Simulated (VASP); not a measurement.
**LiPb: single point with r2SCAN**

LiPb:

```xyz
2
Lattice="3.5220 0.0000 0.0000 0.0000 3.5220 0.0000 0.0000 0.0000 3.5220" Properties=species:S:1:pos:R:3 pbc="T T T"
Li    1.7610    1.7610    1.7610
Pb    0.0000    0.0000    0.0000
```

```yaml
Program: VASP 6.6.1
Task: single point
Functional: r2SCAN
Potentials_or_basis: VASP PAW PBE potentials, release 64 (Li_sv, Pb_d)
Cutoff: 520 eV
k_mesh: 4 × 4 × 4, shifted
Occupations: fermi-dirac, width 0.05 eV
Spin: no spin polarisation
```

The band gap on the k mesh is none (metal or under the smearing width).

Levels at points of the mesh, in eV from the Fermi level:
```
           k point  band 4  band 5  band 6  band 7  band 8  band 9  band 10  band 11  band 12  band 13
(0.12, 0.12, 0.12)  -17.41  -17.41  -17.41  -10.81    0.98    0.98     1.24     8.06     8.92     8.92
```

It took 14 s on 1 thread of Intel(R) Xeon(R) Platinum 8488C (Sapphire Rapids) (shared host), peak memory 0.15 GiB.

Caveat: the k mesh is coarse (spacing up to 0.45 Å⁻¹), so the values aren't converged. Spin-orbit coupling is left out, which matters for the levels of Pb.
